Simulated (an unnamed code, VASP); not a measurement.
# CuF2 (CuF2 monolayer): VASP beside the unnamed code, part 3 of 3

One calculation is typed for both programs; each brings its own data sets. How far apart do they land? The cell is taken from a series of runs on this material, whose earlier steps may have relaxed, scaled, displaced or heated it; both programs get it as it stands.

VASP 6.6.1 and the unnamed code.

So far: The structure; the unnamed code: single point, LDA, DFT+U, pair 1; VASP: single point, LDA, DFT+U, pair 1; Comparison; Further runs; the unnamed code: single point, LDA, DFT+U, pair 2.

## Step 7: VASP: single point, LDA, DFT+U, pair 2

Level of this step: LDA, DFT+U (Cu d 10.5 eV), spin-polarised from a ferromagnetic start; plane waves and PAW (Cu, F) (VASP).

The same cell, functional (in two slightly different forms), mesh and smearing now go to VASP, with its own data sets.

File INCAR:

```
SYSTEM = CuF2
PREC = Accurate
ENCUT = 520
EDIFF = 1E-06
NELM = 200
ISMEAR = -1
SIGMA = 0.05
LREAL = .FALSE.
ALGO = Normal
GGA = PW92
NBANDS = 36
ISPIN = 2
MAGMOM = 0.83 0.83 0.07 0.07 0.07 0.07
LDAU = .TRUE.
LDAUTYPE = 2
LDAUL = 2 -1
LDAUU = 10.5 0
LDAUJ = 0 0
LDAUPRINT = 1
LASPH = .TRUE.
LMAXMIX = 4
LORBIT = 11
LWAVE = .FALSE.
LCHARG = .FALSE.
ISIF = 2
GGA_COMPAT = .FALSE.
KPAR = 2
```

File POSCAR:

```
CuF2
1.0
    3.7327980000      0.0000000000      0.0000000000
    0.0000000000      7.4655960000      0.0000000000
    0.0000000000      0.0000000000     15.0000000000
Cu F
2 4
Direct
    0.0000000000      0.0000000000      0.5000000000
    0.0000000000      0.5000000000      0.5000000000
    0.5000000000      0.0000000000      0.5000000000
    0.5000000000      0.5000000000      0.5000000000
    0.0000000000      0.2500000000      0.5000000000
    0.0000000000      0.7500000000      0.5000000000
```

File KPOINTS:

```
Automatic mesh
0
Gamma
9 5 1
0 0 0
```

Potentials, in the order of the species: Cu and F (LDA family, release 64).

Run with:

```bash
$ mpirun -np 2 vasp_std
```

Numbers of over 12 decimals in the logs are rounded to 6 here.

What it wrote:

```text
[banner, memory and clock lines left out]
running    2 mpi-ranks, on    1 nodes
[...]
[... a notice as in an earlier step ...]

 LDA part: xc-table for (Slater(with rela. corr.)+PW92), standard interpolation
 POSCAR, INCAR and KPOINTS ok, starting setup
[...]
entering main loop
       N       E                     dE             d eps       ncg     rms          rms(c)
DAV:   1     0.542770089048E+03    0.54277E+03   -0.19269E+04  2168   0.113E+03
DAV:   2     0.768073207542E+02   -0.46596E+03   -0.42933E+03  2888   0.299E+02
DAV:   3    -0.181631996407E+02   -0.94971E+02   -0.92969E+02  2540   0.166E+02
DAV:   4    -0.228240906451E+02   -0.46609E+01   -0.46494E+01  2732   0.501E+01
[...]
DAV:  24    -0.224967036935E+02   -0.15074E-05   -0.13583E-07  1492   0.343E-03    0.299E-04
DAV:  25    -0.224967058510E+02   -0.21575E-05   -0.12518E-07  1448   0.369E-03    0.580E-04
DAV:  26    -0.224967062331E+02   -0.38214E-06   -0.47915E-08  1632   0.344E-03
   1 F= -.22496706E+02 E0= -.22496706E+02  d E =-.962674E-10  mag=     2.0000
```

Parts of OUTCAR (step 7):

```text
  Total       -6.1934624     -6.1930558     -0.1732525     -0.0000000      0.0000000      0.0000000
  in kB      -23.7385318    -23.7369736     -0.6640486     -0.0000000      0.0000000      0.0000000
  external PRESSURE =     -16.0465180 kB  Pullay stress =       0.0000000 kB

 POSITION                                       TOTAL-FORCE (eV/Angst)
 -----------------------------------------------------------------------------------
      0.00000      0.00000      7.50000         0.000000     -0.000000      0.000000
      0.00000      3.73280      7.50000         0.000000      0.000000      0.000000
      1.86640      0.00000      7.50000        -0.000000     -0.000000     -0.000000
      1.86640      3.73280      7.50000        -0.000000     -0.000000     -0.000000
      0.00000      1.86640      7.50000         0.000000     -0.000000      0.000000
      0.00000      5.59920      7.50000         0.000000      0.000000      0.000000
 -----------------------------------------------------------------------------------
    total drift:                                0.000000      0.000000      0.000000

  FREE ENERGIE OF THE ION-ELECTRON SYSTEM (eV)
  ---------------------------------------------------
  free  energy   TOTEN  =       -22.4967062331 eV

  energy  without entropy=      -22.4967062330  energy(sigma->0) =      -22.49670623

 magnetization (x)
# of ion       s       p       d       tot
------------------------------------------
    1        0.007   0.008   0.895   0.910
    2        0.007   0.008   0.895   0.910
    3        0.004   0.045   0.000   0.049
    4        0.004   0.045   0.000   0.049
    5        0.004   0.045   0.000   0.049
    6        0.004   0.045   0.000   0.049
--------------------------------------------------
tot          0.030   0.196   1.790   2.016

[... 3 further parts left out ...]
[key lines of the parts left out:]
E-fermi :  -5.5335
```

## Step 8: Comparison

What differs besides the data sets and the points named for the pairs above, as far as they apply: the data sets hold 66 valence electrons in the unnamed code (on its default PAW (the set named soft_2) files) and 50 in VASP. Total energies have different zeros and are not compared.

Both answers:

```
              quantity  unnamed  VASP  difference
gap on the k mesh (eV)   2.155  3.506      -1.351
     total moment (μB)    2.00   2.00        0.00
    moment on Cu1 (μB)    0.83   0.91       -0.08
    moment on Cu2 (μB)    0.83   0.91       -0.08
     moment on F3 (μB)    0.07   0.05       +0.02
     moment on F4 (μB)    0.07   0.05       +0.02
     moment on F5 (μB)    0.07   0.05       +0.02
     moment on F6 (μB)    0.07   0.05       +0.02
```

A gap on the mesh is an upper bound, since the band edges may lie between its points. Where the cell holds vacuum, a pressure given here is an average over it and none of the material.

## Step 9: unnamed code: single point, LDA, DFT+U, pair 3

A single point takes one fixed geometry, so differences don't come from the geometry; what else differs is listed under the comparison.

The cell is taken from a series of runs on this material, whose earlier steps may have relaxed, scaled, displaced or heated it; both programs get it as it stands.

File input.yaml:

```yaml
crystal:
  lattice:
    - [3.732798, 3.732798, 0.0]
    - [0.0, 7.465596, 0.0]
    - [0.0, 0.0, 15.0]
  atoms:
    - { symbol: Cu, position: [0.0, 0.0, 0.5], spin: 1.0 }
    - { symbol: Cu, position: [0.0, 0.5, 0.5], spin: 1.0 }
    - { symbol: F, position: [0.5, 0.75, 0.5] }
    - { symbol: F, position: [0.5, 0.25, 0.5] }
    - { symbol: F, position: [0.0, 0.25, 0.5] }
    - { symbol: F, position: [0.0, 0.75, 0.5] }
magnetization:
  spin_polarized: true
kpoints:
  mp_grid: { grid: [9, 9, 1] }
hamiltonian:
  xc: lda
  hubbard:
    sites:
      - { species: Cu, l: d, u_eff: 10.5 }
      - { site: 0, l: d, u_eff: 10.5, starting_ns: [{ spin: up, occupation_matrix: cu1_major }, { spin: down, occupation_matrix: cu1_minor }] }
      - { site: 1, l: d, u_eff: 10.5, starting_ns: [{ spin: up, occupation_matrix: cu1_major }, { spin: down, occupation_matrix: cu1_minor }] }
    projectors: ortho-atomic
    occupation_matrices:
      cu1_major:
        matrix:
          - [0.989, 0.0, 0.0, 0.0, 0.0]
          - [0.0, 0.996, 0.0, 0.0, 0.0]
          - [0.0, 0.0, 0.996, 0.0, 0.0]
          - [0.0, 0.0, 0.0, 0.992, 0.0]
          - [0.0, 0.0, 0.0, 0.0, 0.995]
      cu1_minor:
        matrix:
          - [0.988, 0.0, 0.0, 0.0, 0.0]
          - [0.0, 0.997, 0.0, 0.0, 0.0]
          - [0.0, 0.0, 0.997, 0.0, 0.0]
          - [0.0, 0.0, 0.0, 0.186, 0.0]
          - [0.0, 0.0, 0.0, 0.0, 0.996]
scf:
  occupations: { method: fermi_dirac, width: 0.05 }
output:
  eigenvalues: true
```

Run with:

```bash
$ dft run input.yaml --threads 4 --pin off --max-ram 8192MiB --backend cpu --events-out ev --progress --plain --runs-dir out
```

What it wrote:

```text
[...]
Crystal: 6 atoms, lattice volume = 418.013 Å³
Basis set: ecut = 420 eV, 8171 PW (Γ)
Bands: 41, of which v1, the nominal top of the filled ones, is band 33 counted from 1 (32 counted from 0)
Symmetry: 32 space group operations
[...]
k-points: 15 of 81
[...]
Starting moments: Σ|m| = 2 μB on 2 of 6 sites
[...]
k-point 1 ↑: bands = [... 29 lower, -6.8800, -6.8585, -6.7783, -6.0895, -5.6273, -0.8000, 1.3226, 2.0859, ... 4 higher]
  k-point 2 ↑: bands = [... 29 lower, -6.9978, -6.8937, -6.7043, -6.2478, -5.8771, -0.4746, 1.4579, 2.2922, ... 4 higher]
  k-point 14 ↓: bands = [... 29 lower, -6.7520, -6.5906, -6.5699, -2.7464, -2.6709, 1.8630, 2.0847, 2.4567, ... 4 higher]
Occupation matrices written to <dir>
[key lines of the parts left out:]
SCF converged after 14 iterations
Magnetization: 2.0000 μB (34.0000 up, 32.0000 down)
Free energy (F): -16279.491285 eV
Fermi energy:    -4.482958 eV
```

It took 9.1 s on 4 threads of Arm Neoverse V2, shared host; peak memory 0.99 GiB.

## Step 10: VASP: single point, LDA, DFT+U, pair 3

The same cell, functional (in two slightly different forms), mesh and smearing now go to VASP, with its own data sets.

INCAR is that of step 7.

File POSCAR:

```
CuF2
1.0
    3.7327980000      3.7327980000      0.0000000000
    0.0000000000      7.4655960000      0.0000000000
    0.0000000000      0.0000000000     15.0000000000
Cu F
2 4
Direct
    0.0000000000      0.0000000000      0.5000000000
    0.0000000000      0.5000000000      0.5000000000
    0.5000000000      0.7500000000      0.5000000000
    0.5000000000      0.2500000000      0.5000000000
    0.0000000000      0.2500000000      0.5000000000
    0.0000000000      0.7500000000      0.5000000000
```

File KPOINTS:

```
Automatic mesh
0
Gamma
9 9 1
0 0 0
```

Run with:

```bash
$ mpirun -np 2 vasp_std
```

What it wrote:

```text
[... set-up lines as in an earlier step ...]
 entering main loop
       N       E                     dE             d eps       ncg     rms          rms(c)
DAV:   1     0.545385350874E+03    0.54539E+03   -0.19309E+04  2160   0.113E+03
DAV:   2     0.807080684124E+02   -0.46468E+03   -0.42557E+03  2836   0.299E+02
DAV:   3    -0.179185969079E+02   -0.98627E+02   -0.96420E+02  2532   0.169E+02
DAV:   4    -0.228228260575E+02   -0.49042E+01   -0.48913E+01  2768   0.511E+01
[...]
DAV:  24    -0.224966764588E+02   -0.20266E-05   -0.20131E-07  1492   0.374E-03    0.390E-04
DAV:  25    -0.224966783404E+02   -0.18816E-05   -0.10592E-07  1488   0.379E-03    0.679E-04
DAV:  26    -0.224966787925E+02   -0.45204E-06   -0.36999E-08  1592   0.314E-03
   1 F= -.22496679E+02 E0= -.22496679E+02  d E =-.710710E-10  mag=     2.0000
```

OUTCAR, selected parts (step 10):

```text
  Total       -6.1889497     -6.1889497     -0.1717919      0.0000000     -0.0000000      0.0000000
  in kB      -23.7212352    -23.7212352     -0.6584505      0.0000000     -0.0000000      0.0000000
  external PRESSURE =     -16.0336403 kB  Pullay stress =       0.0000000 kB

 POSITION                                       TOTAL-FORCE (eV/Angst)
 -----------------------------------------------------------------------------------
      0.00000      0.00000      7.50000         0.000000      0.000000     -0.000000
      0.00000      3.73280      7.50000         0.000000      0.000000     -0.000000
      1.86640      7.46560      7.50000         0.000000      0.000000      0.000000
      1.86640      3.73280      7.50000         0.000000     -0.000000      0.000000
      0.00000      1.86640      7.50000        -0.000000     -0.000000      0.000000
      0.00000      5.59920      7.50000        -0.000000      0.000000      0.000000
 -----------------------------------------------------------------------------------
    total drift:                                0.000000      0.000000      0.000000

  FREE ENERGIE OF THE ION-ELECTRON SYSTEM (eV)
  ---------------------------------------------------
  free  energy   TOTEN  =       -22.4966787925 eV

  energy  without entropy=      -22.4966787924  energy(sigma->0) =      -22.49667879

[... 3 parts as in an earlier step ...]

[... 1 further part left out ...]
[key lines of the parts left out:]
E-fermi :  -5.5173
```

## Step 11: Side by side

What differs besides the data sets and the points named for the pairs above, as far as they apply: the data sets hold 66 valence electrons in the unnamed code (on its default PAW (the set named soft_2) files) and 50 in VASP. Total energies have different zeros and are not compared.

The two programs side by side:

```
              quantity  unnamed  VASP  difference
gap on the k mesh (eV)   2.103  3.486      -1.384
     total moment (μB)    2.00   2.00        0.00
    moment on Cu1 (μB)    0.83   0.91       -0.08
    moment on Cu2 (μB)    0.83   0.91       -0.08
     moment on F3 (μB)    0.07   0.05       +0.02
     moment on F4 (μB)    0.07   0.05       +0.02
     moment on F5 (μB)    0.07   0.05       +0.02
     moment on F6 (μB)    0.07   0.05       +0.02
```

A gap on the mesh is an upper bound, since the band edges may lie between its points. Where the cell holds vacuum, a pressure given here is an average over it and none of the material.

## Step 12: What came out

```yaml
difference_in_gap_on_the_k_mesh_single_point_lda_dft_u_pair_1: -0.69 eV
difference_in_gap_on_the_k_mesh_single_point_lda_dft_u_pair_2: -1.4 eV
difference_in_gap_on_the_k_mesh_single_point_lda_dft_u_pair_3: -1.4 eV
```

**Reading.** The difference in gap on the k mesh is -1.4 eV (single point, LDA, DFT+U, pair 3). The data sets hold unlike numbers of valence electrons (66 in the unnamed code and 50 in VASP), so part of the differences may come from the potentials. Single point, LDA, DFT+U, pair 1, VASP with the data sets Cu_sv_GW and F and a cutoff of 610 eV: the difference in gap on the k mesh goes from -0.69 to -1.3 eV; the difference in moment on Cu1 goes from -0.067 to -0.086 μB; the difference in moment on Cu2 goes from 0.067 to 0.086 μB. What causes the difference of the single point, LDA, DFT+U, pair 2 pair stays open here. What causes the difference of the single point, LDA, DFT+U, pair 3 pair stays open here. Pairs 1 and 3 hold one cell, so they aren't independent. 2 further pairs of this series are not shown here. How closely two codes agree says nothing of how well the functional describes the real material.

[Lines on the potential files, build, host, timing and source positions are cut from VASP's logs without a mark.]

[Logs are printed without paths, hosts, clocks, repeated set-up lines and the standing remarks that a program may print on its own settings, such as how far it seeks lower states.]

[Hosts, paths, dates, database ids (printed as entryN), source tags and the programs' standing remarks are cut or masked in the printed files.]

[VASP runs that did not converge can be left out without a line of their own.]
